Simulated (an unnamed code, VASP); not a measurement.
# BN in two plane-wave programs, part 2 of 2

One calculation is typed for both programs; each brings its own data sets and cutoff. How far apart do they land?

VASP 6.6.1 and the unnamed code.

So far: The structure; VASP: relaxation of cell and atoms, r2SCAN with rVV10.

The database entry behind the starting cell differs from later determinations by our own check (about 0.3 % short, minor phase), so it need not match the best structure at ambient conditions.

## 3. The unnamed code: relaxation of cell and atoms, r2SCAN with rVV10

Level of this step: the unnamed code beside VASP: Kohn-Sham DFT, plane waves, r2SCAN with rVV10 (unnamed code).

The unnamed code runs on its default PAW (the set named soft_2) files.

The same cell, functional, mesh and smearing now go to the unnamed code, which takes its cutoff from its data sets.

input.yaml

```yaml
crystal:
  lattice:
    - [2.49824, 0.0, 0.0]
    - [-1.24912, 2.1635393048, 0.0]
    - [0.0, 0.0, 6.6357]
  atoms:
    - { symbol: B, position: [0.3333333333, 0.6666666667, 0.25] }
    - { symbol: B, position: [0.6666666667, 0.3333333333, 0.75] }
    - { symbol: "N", position: [0.3333333333, 0.6666666667, 0.75] }
    - { symbol: "N", position: [0.6666666667, 0.3333333333, 0.25] }
hamiltonian:
  xc: r2scan
  pseudopotentials: { kind: paw }
  dispersion: rvv10
kpoints:
  mp_grid: { grid: [9, 9, 3] }
scf:
  occupations: { method: fermi_dirac, width: 0.05 }
relax:
  f_tol: 0.01
  max_steps: 60
  cell: { stress_tol: 0.05 }
output:
  forces: true
  stress: true
```

The run is started by

```console
$ dft run input.yaml --threads 4 --pin off --max-ram 9216MiB --backend cpu --events-out ev --progress --plain --runs-dir out
```

Numbers of over 12 decimals in the logs are rounded to 6 here.

What it wrote:

```text
Engine: dft, aarch64-unknown-linux-gnu
Pseudopotentials: kind: paw
Pseudopotential: B, paw, valence charge 3, recommended cutoff 500 eV (meta_gga), B.paw
Pseudopotential: N, paw, valence charge 5, recommended cutoff 500 eV (meta_gga), N.paw
Functional definition: r2SCAN+rVV10
  parameter k0 = 0.174
  parameter k1 = 0.065
  parameter a1 = 4.9479
  exchange = r2scan_x(k0 = k0, k1 = k1, a1 = a1)
  correlation = r2scan_c + rvv10(11.95, 0.0093)
Crystal: 4 atoms, lattice volume = 35.866 Å³
Basis set: ecut = 500 eV, 883 PW (Γ), exchange–correlation on 96×96×240 points (64 copies of the dense FFT grid, shifted against one another)
Bands: 12, of which v1, the nominal top of the filled ones, is band 8 counted from 1 (7 counted from 0)
Symmetry: 24 space group operations
Space group: P63/mmc (ITA 194), of the structure as read, at distance tolerance 3.3e-5 Å
k-points: 24 of 243
Non-local potential: B, projectors of the file, l = 0: 2, l = 1: 2, l = 2: 1
Non-local potential: N, projectors of the file, l = 0: 2, l = 1: 2, l = 2: 1
PAW form: soft (Blöchl's): semilocal exchange-correlation on the pseudo side does not see the compensation charge
rVV10 density: all electrons in the spheres
PAW frozen core: B, regenerated for the run's functional (the file was generated under x = pbe(κ = 0.804, μ = 0.219515), c = pbe(β = 0.066725))
PAW frozen core: N, regenerated for the run's functional (the file was generated under x = pbe(κ = 0.804, μ = 0.219515), c = pbe(β = 0.066725))
PAW one-centre angular grid: B, 302 points (default); XC on 160 Gauss nodes
PAW one-centre angular grid: N, 302 points (default); XC on 160 Gauss nodes
Initial density: superposition of atomic densities (neutral atoms: chi_scale 0, normalization atom), corrected by the library's trained network
Initial wavefunctions: pseudopotential atomic-orbital guess
Functional: x = r2scan, c = r2scan + rvv10(b = 11.95, C = 0.0093); τ floored in thin density (d = 2e-4 eV/Å³)
SCF iter   1: F=—  HF=-1087.407075 eV  |F-HF|=—  |Δ(HF+E_count)|=         —  Δρ=8.22e-3  dr2=1.72e-2  dr2_τ=6.89e-1  ethr=1.77e-3  ⟨swp⟩=6.6  Hψ=1826  notcnv=0
preconditioner: auto → none  [insulator: Δε(μ)=4.973 eV  Ē_g=16.846 eV  σ=0.050 eV  W_gap=1.00  n_scr=4 (ndim 8)  ℏωp=24.8 eV  f_vac=0.022  D(μ)=0.00/eV (n_scr^D=0)  ε∞_Penn≈3.2]
SCF iter   2: F=—  HF=-1087.538377 eV  |F-HF|=—  |Δ(HF+E_count)|=   1.31e-1  Δρ=5.11e-3  dr2=4.56e-3  dr2_τ=1.95e-4  ethr=1.07e-4  ⟨swp⟩=2.2  Hψ=774  notcnv=0
SCF iter   3: F=—  HF=-1087.537882 eV  |F-HF|=—  |Δ(HF+E_count)|=   4.95e-4  Δρ=8.38e-4  dr2=1.75e-4  dr2_τ=7.11e-5  ethr=2.85e-5  ⟨swp⟩=2.3  Hψ=552  notcnv=0
SCF iter   4: F=—  HF=-1087.537863 eV  |F-HF|=—  |Δ(HF+E_count)|=   1.85e-5  Δρ=2.87e-4  dr2=2.19e-5  dr2_τ=2.25e-6  ethr=1.10e-6  ⟨swp⟩=2.0  Hψ=445  notcnv=0
SCF iter   5: F=—  HF=-1087.537860 eV  |F-HF|=—  |Δ(HF+E_count)|=   2.96e-6  Δρ=1.34e-4  dr2=4.94e-6  dr2_τ=3.51e-7  ethr=1.37e-7  ⟨swp⟩=2.0  Hψ=480  notcnv=0
SCF iter   6: F=—  HF=-1087.537860 eV  |F-HF|=—  |Δ(HF+E_count)|=   2.69e-7  Δρ=3.16e-5  dr2=2.79e-7  dr2_τ=1.03e-8  ethr=3.08e-8  ⟨swp⟩=2.7  Hψ=491  notcnv=0
SCF iter   7: F=-1087.537860 eV  HF=-1087.537860 eV  |F-HF|=4.17e-10  |Δ(HF+E_count)|=   2.51e-8  Δρ=2.85e-6  dr2=1.45e-9  dr2_τ=3.66e-10  ethr=6.25e-10  ⟨swp⟩=4.2  Hψ=970  notcnv=0
SCF 1 converged in 7 iterations: F = -1087.537860 eV  dr2 = 1.45e-9
  greatest PAW one-centre occupation: 0.806 electrons in one spin orbital (limit 2), on the N atom at site 3 (counted from 0), in its partial waves of l = 0
relax step   1: F+E_penalty+E_count = -1087.53786017 eV  Δ(F+E_penalty+E_count) = +0.000e0 eV  max|allowed force component| = 1.036e-15 eV/Å  Δτ_max = 0.0000 Å  P = +0.505 GPa  Ω = 35.866 Å³  (7 SCF iters, dr2 threshold 1.00e-7 eV, accepted)
[...]
relax step   2: F+E_penalty+E_count = -1087.53914055 eV  Δ(F+E_penalty+E_count) = -1.280e-3 eV  max|allowed force component| = 6.465e-16 eV/Å  Δτ_max = 0.0000 Å  P = +0.197 GPa  Ω = 35.492 Å³  energy of the carried Pulay correction = +1.086e-4 eV  (4 SCF iters, dr2 threshold 4.00e-7 eV, accepted)
[...]
relax step   3: F+E_penalty+E_count = -1087.53931547 eV  Δ(F+E_penalty+E_count) = -1.749e-4 eV  max|allowed force component| = 5.621e-16 eV/Å  Δτ_max = 0.0000 Å  P = +0.011 GPa  Ω = 35.324 Å³  energy of the carried Pulay correction = +1.575e-4 eV  (4 SCF iters, dr2 threshold 3.68e-7 eV, accepted)
[...]
relax step   4: F+E_penalty+E_count = -1087.53917248 eV  Δ(F+E_penalty+E_count) = +1.430e-4 eV  max|allowed force component| = 5.193e-16 eV/Å  Δτ_max = 0.0000 Å  P = +0.008 GPa  Ω = 35.324 Å³  stress off target by 1.39e-2 GPa  SCF on the basis re-selected at this cell (its energy is not comparable with the rows above)  (4 SCF iters)
basis re-selected at this cell: Δ(F+E_penalty+E_count) = +1.430e-4 eV, ΔP = -0.003 GPa vs the last step (what re-selecting the basis moved, of the pressure what is left beyond the Pulay correction that the steps carried, after the strain that the cell walked since its last selection, with what the two solves' SCF thresholds leave and, on support functions, any second-order correction that the steps lacked; it is no measure of the basis error at this ecutwfc). The dense FFT grid was sized anew with the basis: this SCF ran on 24×24×54 points, the steps before it on 24×24×60, so part of this shift can come from that change (see relax.cell in the input reference). [rest of the remark cut]
SCF converged after 4 iterations
Free energy (F): -1087.539172 eV
Harris-Foulkes:  -1087.539172 eV  (|F-HF|=6.18e-11)
Internal energy: -1087.539172 eV  (E = F + TS)
E sigma→0 (E₀):  -1087.539172 eV
Fermi energy:    7.149071 eV
--- Per-component energies (eV) ---
  E_band       = -44.600982
  E_kinetic    = 367.294531
  E_local      = -674.353754  (includes V_loc(G=0)·N_el)
  E_nonlocal   = 114.108428
  E_hartree    = 216.580486
  E_xc         = -181.372828
  E_vxc        = -252.179576  (∫ρ·V_xc dr)
  E_paw        = -419.662443  (= ΣΔE_a)
  E_vpaw       = -47.032094  (= ΣTr[D̂ρ^β])
  E_aug_tail   = 0.000028  (compensation charges beyond the density's cutoff)
  E_vtau       = 14.400537  (kinetic-family band-sum trace: ∫τ·v_τ [+ j·A + Jᵃ·Aᵃ] dr)
  E_ewald      = -510.037606
  E_core_change = -0.096013  (= ΣΔE_core)
  E_smearing   = -0.000000  (= −TS)
  E_closure    = -0.000000  (closes the sum)
  Σ components = -1087.539172   (vs F -1087.539172, Δ=0.00e0)
--- Forces (eV/Å), atoms counted from 1 ---
  atom   1  B     -0.00000000     0.00000000     0.00000000
  atom   2  B      0.00000000    -0.00000000    -0.00000000
  atom   3  N     -0.00000000     0.00000000     0.00000000
  atom   4  N      0.00000000    -0.00000000    -0.00000000
  max |Σ_I F_I| component: 5.55e-17 eV/Å
--- Stress (GPa, compression-positive) ---
        0.004937      -0.000000       0.000000
       -0.000000       0.004937       0.000000
        0.000000       0.000000       0.013884
  P = ⅓ Tr σ = 0.0079 GPa (0.079 kbar)
--- Relaxed structure (3 steps of the walk, 3 accepted, 1 SCFs on fresh bases) ---
  F+E_penalty+E_count = -1087.53917248 eV   max|allowed force component| = 5.193e-16 eV/Å   (the final SCF, on the basis selected at the relaxed cell)
  cell:  # Å, volume = 35.3238 Å³
    - [2.500580, 0, 0]
    - [-1.250290, 2.165566, -6.416800651654741e-19]
    - [0, -1.968069819217322e-18, 6.523124]
  atoms:
    - { symbol: B, position: [0.333333, 0.666667, 0.250000] }
    - { symbol: B, position: [0.666667, 0.333333, 0.750000] }
    - { symbol: N, position: [0.333333, 0.666667, 0.750000] }
    - { symbol: N, position: [0.666667, 0.333333, 0.250000] }
```

The job ended after 3.7 s (4 threads of Arm Neoverse V2, shared host; peak memory 0.46 GiB; 13 s of CPU time).

## 4. Side by side

Known differences besides the PAW data sets themselves: VASP keeps PBE cores, the unnamed code makes them for the functional; both relaxations stop at a tolerance, which leaves soft axes loose, and VASP keeps its plane-wave basis; the cutoff is 500 eV in the unnamed code and 560 eV in VASP; the unnamed code adds a Pulay correction to the stress that steers its cell, VASP none. Total energies have different zeros and are not compared.

The two programs side by side:

| quantity | unnamed code | VASP | difference |
| --- | --- | --- | --- |
| volume (Å³) | 35.32 | 35.21 | +0.32 % |
| edge a after relaxation, in the typed setting (Å) | 2.501 | 2.502 | -0.07 % |
| edge c after relaxation, in the typed setting (Å) | 6.523 | 6.493 | +0.46 % |

The walks stopped with 0.01 GPa left in the unnamed code and 0.01 GPa in VASP; each walk ends within a tolerance, so the volume difference is uncertain by about these residues over the bulk modulus, most in soft cells.

## 5. What came out

```
difference in edge c after relaxation, in the typed setting (relaxation of cell and atoms, r2SCAN with rVV10) : 0.46 %
```

The difference in edge c after relaxation, in the typed setting is 0.46 % (relaxation of cell and atoms, r2SCAN with rVV10), within the 1.2 % picked in this series as the mark of a large difference, as far as the stopping tolerances let one tell. Differences of this kind measure data sets and numerical settings, not the functional's error against experiment.

[Lines on the potential files, build, host, timing and source positions are cut from VASP's logs without a mark.]

[Logs are printed without paths, hosts, clocks, repeated set-up lines and the standing remarks that a program may print on its own settings, such as how far it seeks lower states.]

[Hosts, paths, dates, database ids (printed as entryN), source tags and the programs' standing remarks are cut or masked in the printed files.]
